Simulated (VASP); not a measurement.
# MgZn2 (P-62m) in VASP: a series of runs, part 2 of 2

VASP 6.6.1. The steps go on from the part before.

## 3. Single point, PBEsol

This run uses another cell than the first one, of 17.72 Å³/atom, 1.040 times its volume.

Contents of INCAR:

```
PREC = Accurate
ENCUT = 520
EDIFF = 1E-7
ISMEAR = -1
SIGMA = 0.1
LREAL = False
LASPH = True
NELM = 80
ALGO = Normal
ISIF = 2
LWAVE = False
LCHARG = False
GGA = PS
NBANDS = 35
```

Contents of KPOINTS:

```
regular mesh
0
Gamma
  6 6 5
```

Contents of POSCAR:

```
MgZn2
1.0
    5.0382289517      0.0000000000      0.0000000000
   -2.5191094101      4.3632317621      0.0000000000
    0.0000000000      0.0000000000      4.8357085185
Mg Zn
2 4
Direct
    0.6666666667      0.3333333333      0.5000000000
    0.3333333333      0.6666666667      0.5000000000
    0.0000000000      0.3196200000      0.0000000000
    0.6803800000      0.6803800000      0.0000000000
    0.3196200000      0.0000000000      0.0000000000
    0.0000000000      0.0000000000      0.5000000000
```

Potentials or basis: VASP PAW PBE potentials, release 64 (Mg, Zn).

On the command line:

```
$ cat potpaw_PBE.64/Mg/POTCAR potpaw_PBE.64/Zn/POTCAR > POTCAR
$ mpirun -np 1 vasp_std > vasp.out
```

It took 54 s on 1 thread of Intel Xeon Platinum 8488C (Sapphire Rapids), shared host; peak memory 0.25 GiB.

Results (log left out):

| Quantity | Value |
| --- | --- |
| Free energy | -9.6878 eV |
| Pressure | -4.6 GPa |
| Largest force | 0.114 eV/Å |
| Band gap on the k mesh | none (metal or under the smearing width) |

Forces on the atoms (eV/Å):
```
Mg   0.000  0.000  0.000
Mg   0.000  0.000  0.000
Zn   0.057 -0.099  0.000
Zn   0.057  0.099  0.000
Zn  -0.114  0.000  0.000
Zn   0.000  0.000  0.000
```

Stress tensor (GPa, compression positive):
```
-3.99  0.00  0.00
 0.00 -3.99  0.00
 0.00  0.00 -5.97
```

Levels at points of the mesh, in eV from the Fermi level:
```csv
k point,band 23,band 24,band 25,band 26,band 27,band 28,band 29,band 30
"(0.00, 0.00, 0.00)",-2.07,-1.21,-1.21,-0.39,-0.38,-0.38,0.19,4.57
"(0.50, 0.00, 0.00)",-2.74,-2.60,-0.50,-0.21,0.10,0.16,3.02,3.27
```

Caveat: the PAW data sets were made with another functional, which shifts forces and pressure a little.

## 4. Single point, PBEsol

This run uses another cell than the first one, of 18.40 Å³/atom, 1.080 times its volume.

Contents of INCAR:

```
SYSTEM = MgZn2
PREC = Accurate ; ENCUT = 520
EDIFF = 1E-6 ; ISMEAR = -1
SIGMA = 0.1 ; LREAL = .False.
LASPH = .True. ; NELM = 60
ALGO = Normal ; ISIF = 2
LWAVE = .False. ; LCHARG = .False.
GGA = PS ; NBANDS = 35
```

Contents of KPOINTS:

```
regular mesh
0
Gamma
  6 6 5
  0 0 0
```

POSCAR, as its differences from that of step 3:

```diff
@@ -2,5 +2,5 @@
 1.0
-    5.0382289517      0.0000000000      0.0000000000
-   -2.5191094101      4.3632317621      0.0000000000
-    0.0000000000      0.0000000000      4.8357085185
+    5.1020107727      0.0000000000      0.0000000000
+   -2.5510002564      4.4184684078      0.0000000000
+    0.0000000000      0.0000000000      4.8969265175
 Mg Zn
```

On the command line:

```
$ cat potpaw_PBE.64/Mg/POTCAR potpaw_PBE.64/Zn/POTCAR > POTCAR
$ mpirun -np 1 vasp_std > vasp.out
```

Wall time 51 s (1 thread of Intel Xeon Platinum 8488C (Sapphire Rapids), shared host); peak memory 0.25 GiB.

The run converged. Its results:

| Item | Value |
| --- | --- |
| Free energy | -9.5506 eV |
| Pressure | -6.0 GPa |
| Largest force | 0.125 eV/Å |
| Band gap on the k mesh | none (metal or under the smearing width) |

Forces on the atoms (eV/Å):
```
Mg   0.000  0.000  0.000
Mg   0.000  0.000  0.000
Zn   0.063 -0.109  0.000
Zn   0.063  0.109  0.000
Zn  -0.125  0.000  0.000
Zn   0.000  0.000  0.000
```

Stress tensor (GPa, compression positive):
```
-5.45  0.00  0.00
 0.00 -5.45  0.00
 0.00  0.00 -7.06
```

Levels at points of the mesh, in eV from the Fermi level:
```tsv
k point	band 24	band 25	band 26	band 27	band 28	band 29
(0.00, 0.00, 0.00)	-1.21	-1.21	-0.42	-0.34	-0.34	0.18
(0.50, 0.00, 0.00)	-2.55	-0.44	-0.27	0.07	0.19	2.99
```

Caveat: the PAW data sets were made with another functional, which shifts forces and pressure a little.

## 5. Single point, PBEsol

This run uses another cell than the first one, of 19.08 Å³/atom, 1.120 times its volume.

Contents of INCAR:

```
SYSTEM = MgZn2
PREC     = Accurate       ! precision mode
ENCUT    = 520            ! plane-wave cutoff, eV
EDIFF    = 1E-6           ! SCF threshold, eV
ISMEAR   = -1             ! smearing method
SIGMA    = 0.1            ! smearing width, eV
LREAL    = .FALSE.        ! projectors in reciprocal space
LASPH    = .TRUE.         ! aspherical terms in the spheres
NELM     = 60             ! most SCF steps
ALGO     = Normal         ! electronic algorithm
ISIF     = 2              ! what is computed and relaxed
LWAVE    = .FALSE.        ! write WAVECAR
LCHARG   = .TRUE.         ! write CHGCAR
GGA      = PS             ! functional
LELF     = .TRUE.         ! ELF
LVHAR    = .TRUE.       
NBANDS   = 35             ! bands
```

Contents of KPOINTS:

```
Automatic mesh
0
G
  6 6 5
  0 0 0
```

POSCAR, as its differences from that of step 4:

```diff
@@ -2,5 +2,5 @@
 1.0
-    5.1020107727      0.0000000000      0.0000000000
-   -2.5510002564      4.4184684078      0.0000000000
-    0.0000000000      0.0000000000      4.8969265175
+    5.1642365489      0.0000000000      0.0000000000
+   -2.5821130820      4.4723574799      0.0000000000
+    0.0000000000      0.0000000000      4.9566510197
 Mg Zn
```

Potentials or basis: VASP PAW PBE potentials, release 64 (Mg, Zn).

On the command line:

```
$ cat potpaw_PBE.64/Mg/POTCAR potpaw_PBE.64/Zn/POTCAR > POTCAR
$ mpirun -np 1 vasp_std > vasp.out
```

OUTCAR:

```text
SYSTEM = MgZn2
   PREC = Accurate
   ENCUT = 520
   EDIFF = 1E-6
   ISMEAR = -1
   LREAL = .FALSE.
   LASPH = .TRUE.
   NELM = 60
   ISIF = 2
   GGA = PS

 ion  position               nearest neighbor table
   1  0.667  0.333  0.500-   6 2.98   2 2.98   2 2.98   6 2.98   2 2.98   6 2.98   4 3.04   4 3.04
                             3 3.04   3 3.04   5 3.04   5 3.04
   2  0.333  0.667  0.500-   6 2.98   1 2.98   1 2.98   6 2.98   1 2.98   6 2.98   5 3.04   5 3.04
                             3 3.04   3 3.04   4 3.04   4 3.04
[... 1008 lines left out ...]
  -------------------------------------------------------------------------------------
  Total       -4.7241878     -4.7241824     -5.6524394     -0.0000055      0.0000000      0.0000000
  in kB      -66.1160286    -66.1159528    -79.1071099     -0.0000768      0.0000000      0.0000000
  external PRESSURE =     -70.4463638 kB  Pullay stress =       0.0000000 kB

 VOLUME and BASIS-vectors are now :
 -----------------------------------------------------------------------------
  energy-cutoff  :      520.00
  volume of cell :      114.48
      direct lattice vectors                 reciprocal lattice vectors
     5.164236549  0.000000000  0.000000000     0.193639465  0.111797636  0.000000000
    -2.582113082  4.472357480  0.000000000     0.000000000  0.223595722  0.000000000
     0.000000000  0.000000000  4.956651020     0.000000000  0.000000000  0.201749124

 POSITION                                       TOTAL-FORCE (eV/Angst)
 -----------------------------------------------------------------------------------
      2.58212      1.49079      2.47833         0.000000     -0.000000      0.000000
      0.00000      2.98157      2.47833         0.000000     -0.000000      0.000000
     -0.82529      1.42945      0.00000         0.066820     -0.115735      0.000000
      1.75683      3.04290      0.00000         0.066820      0.115735      0.000000
      1.65059      0.00000      0.00000        -0.133640     -0.000000      0.000000
      0.00000      0.00000      2.47833         0.000000     -0.000000      0.000000
 -----------------------------------------------------------------------------------
    total drift:                               -0.000012      0.000017      0.000000

  FREE ENERGIE OF THE ION-ELECTRON SYSTEM (eV)
  ---------------------------------------------------
  free  energy   TOTEN  =        -9.3836867821 eV

  energy  without entropy=       -9.3184459823  energy(sigma->0) =       -9.35106638
```

It took 66 s on 1 thread of Intel Xeon Platinum 8488C (Sapphire Rapids), shared host; peak memory 0.26 GiB.

What came out:

| Item | Value |
| --- | --- |
| Free energy | -9.3837 eV |
| Pressure | -7.0 GPa |
| Largest force | 0.134 eV/Å |
| Band gap on the k mesh | none (metal or under the smearing width) |

Forces in eV/Å, atoms in the order of the input:
```
Mg   0.000  0.000  0.000
Mg   0.000  0.000  0.000
Zn   0.067 -0.116  0.000
Zn   0.067  0.116  0.000
Zn  -0.134  0.000  0.000
Zn   0.000  0.000  0.000
```

Stress tensor (GPa, compression positive):
```
-6.61  0.00  0.00
 0.00 -6.61  0.00
 0.00  0.00 -7.91
```

Levels at points of the mesh, in eV from the Fermi level:
| k point | band 22 | band 23 | band 24 | band 25 | band 26 | band 27 | band 28 | band 29 | band 30 | band 31 |
| --- | --- | --- | --- | --- | --- | --- | --- | --- | --- | --- |
| (0.00, 0.00, 0.00) | -2.21 | -2.08 | -1.21 | -1.21 | -0.43 | -0.30 | -0.30 | 0.18 | 4.43 | 4.43 |
| (0.50, 0.00, 0.00) | -6.18 | -2.62 | -2.48 | -0.37 | -0.33 | 0.04 | 0.22 | 2.95 | 3.06 | 3.86 |

Caveat: the PAW data sets were made with another functional, which shifts forces and pressure a little.

## 6. The runs side by side

```tsv
cell	gap on the mesh (eV)	pressure (GPa)	largest force (eV/Å)
P-62m, 17.04 Å³/atom	none	-2.9	0.10
P-62m, 17.72 Å³/atom	none	-4.6	0.11
P-62m, 18.4 Å³/atom	none	-6.0	0.13
P-62m, 19.08 Å³/atom	none	-7.0	0.13
```

Alike in all rows: task single point; level PBEsol; potentials or basis VASP PAW PBE potentials, release 64 (Mg, Zn); no spin polarisation; k mesh 6 × 6 × 5; cutoff (eV) 520; smearing fermi-dirac 0.1 eV.

Every run on the cell as given and a fine mesh finds a metal.

Caveats: the PAW data sets were made with another functional, which shifts forces and pressure a little.

Total energies depend on the potentials used, so only differences within one code and one set of settings carry meaning.
